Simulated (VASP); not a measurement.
# NaLi11Ag4 (a cell with a defect) in VASP: relaxation of the atoms with r2SCAN

Aim: the relaxation of the atoms of NaLi11Ag4 (a cell with a defect) with r2SCAN.

Everything below comes from runs of VASP 6.6.1. Logs are shortened: lines on timing, memory, paths and dates and some standing lists are left out, and cuts for length are marked.

## Step 1: The cell of the first run

The cell holds a defect, 16 atoms: a = 9.456 Å, b = 9.456 Å, c = 4.728 Å, α = 127.02°, β = 127.02°, γ = 78.23°.

## Step 2: Relaxation of the atoms, r2SCAN

The input, POSCAR:

```
NaLi11Ag4
1.0
   -4.2182500000      4.2182500000      7.3371680000
    4.2182500000     -4.2182500000      7.3371680000
    2.1091250000      2.1091250000     -3.6685840000
Na Li Ag
1 11 4
Direct
    0.1250000000      0.3750000000      0.5000000000
    0.3750000000      0.1250000000      0.5000000000
    0.2500000000      0.2500000000      0.0000000000
    0.1250000000      0.8750000000      0.5000000000
    0.3750000000      0.6250000000      0.5000000000
    0.2500000000      0.7500000000      0.0000000000
    0.6250000000      0.3750000000      0.5000000000
    0.8750000000      0.1250000000      0.5000000000
    0.7500000000      0.2500000000      0.0000000000
    0.6250000000      0.8750000000      0.5000000000
    0.8750000000      0.6250000000      0.5000000000
    0.7500000000      0.7500000000      0.0000000000
    0.0000000000      0.0000000000      0.0000000000
    0.0000000000      0.5000000000      0.0000000000
    0.5000000000      0.0000000000      0.0000000000
    0.5000000000      0.5000000000      0.0000000000
```

The input, INCAR.step1:

```
SYSTEM = NaLi11Ag4
PREC     = Accurate       ! precision mode
ENCUT    = 720            ! plane-wave cutoff, eV
ISMEAR   = 1              ! smearing method
SIGMA    = 0.05           ! smearing width, eV
LREAL    = .FALSE.        ! projectors in reciprocal space
LASPH    = .TRUE.         ! aspherical terms in the spheres
NELM     = 120            ! most SCF steps
GGA      = PE             ! functional
ALGO     = Normal         ! electronic algorithm
EDIFF    = 1E-5           ! SCF threshold, eV
LWAVE    = .TRUE.         ! write WAVECAR
LCHARG   = .FALSE.        ! write CHGCAR
GGA_COMPAT= .FALSE.      
IBRION   = 2              ! ionic algorithm
EDIFFG   = -0.01          ! ionic threshold
NELMIN   = 4            
NSW      = 100            ! ionic steps
KPAR     = 4
```

The input, INCAR.step2:

```
SYSTEM = NaLi11Ag4
PREC     = Accurate       ! precision mode
ENCUT    = 720            ! plane-wave cutoff, eV
EDIFF    = 1E-7           ! SCF threshold, eV
ISMEAR   = 1              ! smearing method
SIGMA    = 0.05           ! smearing width, eV
LREAL    = .FALSE.        ! projectors in reciprocal space
LASPH    = .TRUE.         ! aspherical terms in the spheres
NELM     = 120            ! most SCF steps
ALGO     = Normal         ! electronic algorithm
ISIF     = 2              ! what is computed and relaxed
LWAVE    = .FALSE.        ! write WAVECAR
LCHARG   = .FALSE.        ! write CHGCAR
METAGGA  = R2SCAN         ! meta-GGA
LMIXTAU  = .TRUE.       
IBRION   = 2              ! ionic algorithm
NSW      = 60             ! ionic steps
EDIFFG   = -0.03          ! ionic threshold
ISTART   = 1            
GGA_COMPAT= .FALSE.      
NELMIN   = 4            
KPAR     = 4
```

The input, KPOINTS:

```
Automatic mesh
0
G
  2 2 4
  0 0 0
```

Potentials or basis: VASP PAW PBE potentials, release 64 (Na_pv, Li_sv, Ag).

Launch:

```console
> cat potpaw_PBE.64/Na_pv/POTCAR potpaw_PBE.64/Li_sv/POTCAR potpaw_PBE.64/Ag/POTCAR > POTCAR
> cp INCAR.step1 INCAR
> mpirun -np 4 vasp_std > vasp.out
> cp INCAR.step2 INCAR
> mpirun -np 4 vasp_std > vasp.out
```

OUTCAR:

```text
SYSTEM = NaLi11Ag4
   PREC = Accurate
   ENCUT = 720
   EDIFF = 1E-7
   ISMEAR = 1
   LREAL = .FALSE.
   LASPH = .TRUE.
   NELM = 120
   ISIF = 2
   METAGGA = R2SCAN
   IBRION = 2
   NSW = 60
   EDIFFG = -0.03
   ISTART = 1
   NELMIN = 4

 ion  position               nearest neighbor table
   1  0.125  0.375  0.500-  16 2.80  13 2.80  14 2.80  14 2.80
   2  0.375  0.125  0.500-  16 2.80  13 2.80  15 2.80  15 2.80
   3  0.250  0.250  0.000-  16 2.98  14 2.98  15 2.98  13 2.98
   4  0.125  0.875  0.500-  15 2.80  14 2.80  13 2.80  13 2.80
   5  0.375  0.625  0.500-  15 2.80  14 2.80  16 2.80  16 2.80
   6  0.250  0.750  0.000-  15 2.98  13 2.98  16 2.98  14 2.98
   7  0.625  0.375  0.500-  14 2.80  15 2.80  16 2.80  16 2.80
   8  0.875  0.125  0.500-  14 2.80  15 2.80  13 2.80  13 2.80
   9  0.750  0.250  0.000-  14 2.98  13 2.98  16 2.98  15 2.98
  10  0.625  0.875  0.500-  13 2.80  16 2.80  15 2.80  15 2.80
  11  0.875  0.625  0.500-  13 2.80  16 2.80  14 2.80  14 2.80
  12  0.750  0.750  0.000-  13 2.98  14 2.98  15 2.98  16 2.98
  13  0.000  0.000  0.000-   1 2.80   2 2.80  10 2.80  11 2.80   4 2.80   8 2.80   4 2.80   8 2.80
                             3 2.98   9 2.98   6 2.98  12 2.98
  14  0.000  0.500  0.000-   4 2.80   5 2.80   7 2.80   8 2.80   1 2.80   1 2.80  11 2.80  11 2.80
                             6 2.98  12 2.98   9 2.98   3 2.98
  15  0.500  0.000  0.000-   7 2.80   8 2.80   4 2.80   5 2.80   2 2.80   2 2.80  10 2.80  10 2.80
                             9 2.98  12 2.98   6 2.98   3 2.98
  16  0.500  0.500  0.000-  10 2.80  11 2.80   1 2.80   2 2.80   5 2.80   7 2.80   5 2.80   7 2.80
                             6 2.98   3 2.98  12 2.98   9 2.98

  Warning from LATTYP: Got some problem with cell dimensions!
  Tried to take original basis but could not verify dimensions!
  LATTYP: Found a base centered monoclinic cell.
 ALAT       =     9.4562836456
 B/A-ratio  =     1.2617020773
 C/A-ratio  =     0.5000000000
 COS(beta)  =    -0.2040539341

  Lattice vectors:

 A1 = (  -2.1091250000,   6.3273750000,   3.6685840000)
 A2 = (   6.3273750000,  -2.1091250000,   3.6685840000)
 A3 = (   2.1091250000,   2.1091250000,  -3.6685840000)

Analysis of symmetry for initial positions (statically):
=====================================================================
 Subroutine PRICEL returns:
 Original cell was already a primitive cell.

 Routine SETGRP: Setting up the symmetry group for a
 base centered monoclinic supercell.

 Subroutine GETGRP returns: Found  2 space group operations
 (whereof  1 operations were pure point group operations)
 out of a pool of  4 trial point group operations.

The static configuration has the point symmetry C_1 .
 The point group associated with its full space group is C_2 .

Analysis of symmetry for dynamics (positions and initial velocities):
=====================================================================
 Subroutine PRICEL returns:
 Original cell was already a primitive cell.

 Routine SETGRP: Setting up the symmetry group for a
 base centered monoclinic supercell.

 Subroutine GETGRP returns: Found  2 space group operations
 (whereof  1 operations were pure point group operations)
 out of a pool of  4 trial point group operations.

The dynamic configuration has the point symmetry C_1 .
 The point group associated with its full space group is C_2 .

 Subroutine INISYM returns: Found  2 space group operations
 (whereof  1 operations are pure point group operations),
 and found     1 'primitive' translations

----------------------------------------------------------------------------------------

                                     Primitive cell

  volume of cell :     261.1098

  direct lattice vectors                    reciprocal lattice vectors
    -4.218250000  4.218250000  7.337168000     0.000000000  0.118532567  0.068146184
     4.218250000 -4.218250000  7.337168000     0.118532567  0.000000000  0.068146184
     2.109125000  2.109125000 -3.668584000     0.237065134  0.237065134  0.000000000

  length of vectors
     9.456283646  9.456283646  4.728141823     0.136725534  0.136725534  0.335260727

  position of ions in fractional coordinates (direct lattice)
     0.125000000  0.375000000  0.500000000
     0.375000000  0.125000000  0.500000000
     0.250000000  0.250000000  0.000000000
[... 45 lines left out ...]
     0.059266283  0.000000000  0.034073092     0.000000000  0.500000000 -0.000000000
     0.059266283  0.059266283  0.000000000     0.000000000  0.000000000  0.250000000

  Length of vectors
     0.068362767  0.068362767  0.083815182

  Shift w.r.t. Gamma in fractional coordinates (k-lattice)
     0.000000000  0.000000000  0.000000000

 -----------------------------------------------------------------------------
|                                                                             |
|           W    W    AA    RRRRR   N    N  II  N    N   GGGG   !!!           |
|           W    W   A  A   R    R  NN   N  II  NN   N  G    G  !!!           |
|           W    W  A    A  R    R  N N  N  II  N N  N  G       !!!           |
|           W WW W  AAAAAA  RRRRR   N  N N  II  N  N N  G  GGG   !            |
|           WW  WW  A    A  R   R   N   NN  II  N   NN  G    G                |
|           W    W  A    A  R    R  N    N  II  N    N   GGGG   !!!           |
|                                                                             |
|     Your reciprocal lattice and k-lattice belong to different lattice       |
|     classes:                                                                |
|                                                                             |
|        The reciprocal lattice is base-centered monoclinic,                  |
|        whereas your k-lattice is body-centered tetragonal.                  |
|                                                                             |
|     Results are often still useful ...                                      |
|                                                                             |
 -----------------------------------------------------------------------------

 Subroutine IBZKPT returns following result:
 ===========================================

 Found      9 irreducible k-points:

 Following reciprocal coordinates:
            Coordinates               Weight
  0.000000  0.000000  0.000000      1.000000
  0.500000  0.000000  0.000000      2.000000
  0.500000  0.500000  0.000000      1.000000
  0.000000  0.000000  0.250000      2.000000
  0.500000  0.000000  0.250000      4.000000
  0.500000  0.500000  0.250000      2.000000
  0.000000  0.000000  0.500000      1.000000
  0.500000 -0.000000  0.500000      2.000000
  0.500000  0.500000  0.500000      1.000000
   k-points           NKPTS =      9   k-points in BZ     NKDIM =      9   number of bands    NBANDS=     51
   number of dos      NEDOS =    301   number of ions     NIONS =     16
   total plane-waves  NPLWV = 296352
   dimension x,y,z NGX =    84 NGY =   84 NGZ =   42
   dimension x,y,z NGXF=   168 NGYF=  168 NGZF=   84
   ions per type =               1  11   4
   NGX,Y,Z   is equivalent  to a cutoff of  14.77, 14.77, 14.77 a.u.
   NGXF,Y,Z  is equivalent  to a cutoff of  29.54, 29.54, 29.54 a.u.
 SYSTEM =  NaLi11Ag4
   PREC   = accura    normal or accurate (medium, high low for compatibility)
   ISTART =      1    job   : 0-new  1-cont  2-samecut
   ICHARG =      0    charge: 1-file 2-atom 10-const
   ISPIN  =      1    spin polarized calculation?
   LNONCOLLINEAR =      F non collinear calculations
   LSORBIT =      F    spin-orbit coupling
   LASPH  =      T    aspherical Exc in radial PAW
   ENCUT  =  720.0 eV  52.92 Ry    7.27 a.u.  20.69 20.69 10.34*2*pi/ulx,y,z
   NELM   =    120;   NELMIN=  4; NELMDL=  0     # of ELM steps
   EDIFF  = 0.1E-06   stopping-criterion for ELM
   LREAL  =      F    real-space projection
   EDIFFG = -.3E-01   stopping-criterion for IOM
   NSW    =     60    number of steps for IOM
   IBRION =      2    ionic relax: 0-MD 1-quasi-New 2-CG
   NFREE  =      1    steps in history (QN), initial steepest desc. (CG)
   ISIF   =      2    stress and relaxation
   ISYM   =      2    0-nonsym 1-usesym 2-fastsym
   POTIM  = 0.5000    time-step for ionic-motion
   TEBEG  =    0.0;   TEEND  =   0.0 temperature during run
   PSTRESS=    0.0 pullay stress
   NELECT =      84.0000    total number of electrons
   NUPDOWN=      -1.0000    fix difference up-down
   EMIN   =  10.00;   EMAX   =-10.00  energy-range for DOS
   EFERMI =   0.00;   METHOD = LEGACY
   ISMEAR =     1;   SIGMA  =   0.05  broadening in eV -4-tet -1-fermi 0-gaus
   EFERMI_NEDOS =   21; number of points for ismear=-14 and -15
   IALGO  =     38    algorithm
   IMIX   =      4    mixing-type and parameters
     AMIX     =   0.40;   BMIX     =  1.00
     AMIX_MAG =   1.60;   BMIX_MAG =  1.00
  volume/ion in A,a.u.               =      16.32       110.13
  Fermi-wavevector in a.u.,A,eV,Ry     =   1.121744  2.119788 17.120326  1.258308
  Thomas-Fermi vector in A             =   2.258399
   LORBIT       =      0    0 simple, 1 ext, 2 COOP (PROOUT), +10 PAW based schemes
   METAGGA = R2SCAN    functional components
   LHFCALC =     F    Hartree Fock is set to
   AEXX    =    0.0000 exact exchange contribution
   IVDW    =     0    specifies the selected vdW correction
   LEPSILON=     F    determine dielectric tensor
   LRPA    =     F    only Hartree local field effects (RPA)
 conjugate gradient relaxation of ions
 non-spin polarized calculation
 Methfessel and Paxton  Order N= 1 SIGMA  =   0.05
  energy-cutoff  :      720.00
  volume of cell :      261.11
 maximum number of plane-waves:     11483
 NGX is ok and might be reduce to    84
   NGX = 41   NGY = 41   NGZ = 21

--------------------------------------- Ionic step        1  -------------------------------------------

 number of electron      84.0000028 magnetization

 Free energy of the ion-electron system (eV)
  ---------------------------------------------------
  ext. energy  EPLUGINS =         0.00000000
  ---------------------------------------------------
  free energy    TOTEN  =      -116.25300966 eV

  energy without entropy =     -116.24635253  energy(sigma->0) =     -116.25079061

------------------------ aborting loop because EDIFF is reached ----------------------------------------

  FORCE on cell =-STRESS in cart. coord.  units (eV):
  Direction    XX          YY          ZZ          XY          YZ          ZX
  --------------------------------------------------------------------------------------
  -------------------------------------------------------------------------------------
  Total        2.3203941      2.3203941      4.5156167      0.0283461     -0.0881584     -0.0881499
  in kB       14.2380085     14.2380085     27.7079605      0.1739324     -0.5409428     -0.5408907
  external PRESSURE =      18.7279925 kB  Pullay stress =       0.0000000 kB
[... 387 lines left out ...]
--------------------------------------- Ionic step        9  -------------------------------------------

 number of electron      84.0000010 magnetization

 Free energy of the ion-electron system (eV)
  ---------------------------------------------------
  ext. energy  EPLUGINS =         0.00000000
  ---------------------------------------------------
  free energy    TOTEN  =      -116.38301481 eV

  energy without entropy =     -116.38274034  energy(sigma->0) =     -116.38292332

 E-fermi :   3.2569     XC(G=0):  -9.5543

 val. band max:        3.2522717116   @ k =   0.5000   0.5000   0.0000
 cond. band min:       3.2586319754   @ k =   0.5000  -0.0000   0.5000
 fundamental gap:      0.0063602638
 Fermi energy:         3.2568669469

 k-point     1 :       0.0000    0.0000    0.0000
  band No.  band energies     occupation
      1     -44.8948      2.00000
      2     -44.6594      2.00000
      3     -44.6589      2.00000
      4     -44.4435      2.00000
      5     -44.4418      2.00000
      6     -44.4088      2.00000
[... 518 lines left out ...]
  FREE ENERGIE OF THE ION-ELECTRON SYSTEM (eV)
  ---------------------------------------------------
  free  energy   TOTEN  =      -116.3830148065 eV

  energy  without entropy=     -116.3827403385  energy(sigma->0) =     -116.38292332

 reached required accuracy - stopping structural energy minimisation
```

Wall time 81 min (4 MPI ranks of Intel Xeon Platinum 8559C (Emerald Rapids), shared host); peak memory 0.93 GiB.

What came out:

```
Free energy                  : -116.3830 eV
Energy gained by relaxing    : 8.1 meV/atom
Ionic steps                  : 9
Pressure after relaxing      : 1.7 GPa
Largest force after relaxing : 0.024 eV/Å
Band gap on the k mesh       : zero (bands 42 and 43 overlap by 0.83 eV)
```

Forces in eV/Å, atoms in the order of the input:
```
Na   0.010 -0.010  0.000
Li  -0.010  0.010  0.000
Li   0.005 -0.005  0.000
Li   0.002  0.000 -0.008
Li  -0.002 -0.020 -0.014
Li  -0.002  0.000  0.003
Li   0.000 -0.002  0.008
Li   0.020  0.002  0.014
Li   0.000  0.002 -0.003
Li  -0.013  0.013  0.000
Li   0.013 -0.013  0.000
Li  -0.017  0.017  0.000
Ag   0.009  0.007  0.013
Ag   0.003 -0.003  0.000
Ag  -0.009  0.009  0.000
Ag  -0.007 -0.009 -0.013
```

Stress tensor (GPa, compression positive):
```
1.41 0.02 0.09
0.02 1.41 0.09
0.09 0.09 2.42
```

Step by step:
| step | energy change (eV) | largest force (eV/Å) | pressure (GPa) |
| --- | --- | --- | --- |
| 1 | 0.0000 | 0.3898 | 1.87 |
| 2 | -0.0262 | 0.3454 | 1.80 |
| 3 | -0.0874 | 0.2234 | 1.69 |
| 4 | -0.1178 | 0.1613 | 1.75 |
| 5 | -0.1217 | 0.1407 | 1.71 |
| 6 | -0.1267 | 0.0945 | 1.71 |
| 7 | -0.1290 | 0.0398 | 1.73 |
| 8 | -0.1291 | 0.0318 | 1.74 |
| 9 | -0.1300 | 0.0244 | 1.75 |

Final structure:
```
Na Li Ag
1.0
    -4.21825    4.21825    7.33717
     4.21825   -4.21825    7.33717
     2.10913    2.10913   -3.66858
Na Li Ag
1 11 4
Direct
  0.12640 0.37360 0.50000
  0.37960 0.12040 0.50000
  0.26094 0.23906 0.00000
  0.12606 0.87769 0.50686
  0.38098 0.63061 0.51915
  0.25345 0.76145 0.01535
  0.62231 0.37394 0.49314
  0.86939 0.11902 0.48085
  0.73855 0.24655 0.98465
  0.62389 0.87611 0.50000
  0.87066 0.62934 0.50000
  0.74981 0.75019 0.00000
  0.99756 0.98254 0.98246
  0.98402 0.51598 0.00000
  0.49892 0.00108 0.00000
  0.51746 0.50244 0.01754
```

Levels at points of the mesh, in eV from the Fermi level:
```tsv
k point	band 38	band 39	band 40	band 41	band 42	band 43	band 44	band 45	band 46	band 47
(0.00, 0.00, 0.00)	-2.12	-2.07	-1.82	-1.00	-0.11	-0.03	2.21	2.25	3.03	3.19
(0.50, 0.00, 0.00)	-2.90	-1.29	-1.21	0.58	0.59	0.83	0.87	1.41	1.53	2.90
(0.50, 0.50, 0.00)	-3.83	0.00	0.15	0.56	0.62	1.12	1.15	1.43	1.63	1.67
(0.00, 0.00, 0.50)	-2.10	-2.10	-2.08	-1.79	-1.01	-0.08	-0.01	1.22	1.23	2.22
(0.50, 0.00, 0.50)	-2.91	-1.28	-1.21	-0.97	-0.87	-0.06	0.00	0.61	0.91	1.41
(0.50, 0.50, 0.50)	-2.63	-1.19	-1.10	-0.09	-0.04	0.02	0.05	0.13	0.22	0.62
```

Caveat: the k points lie up to 0.43 Å⁻¹ apart, too coarse for converged energies and pressures of a metal; the PAW data sets were made with another functional, which shifts forces and pressure a little.
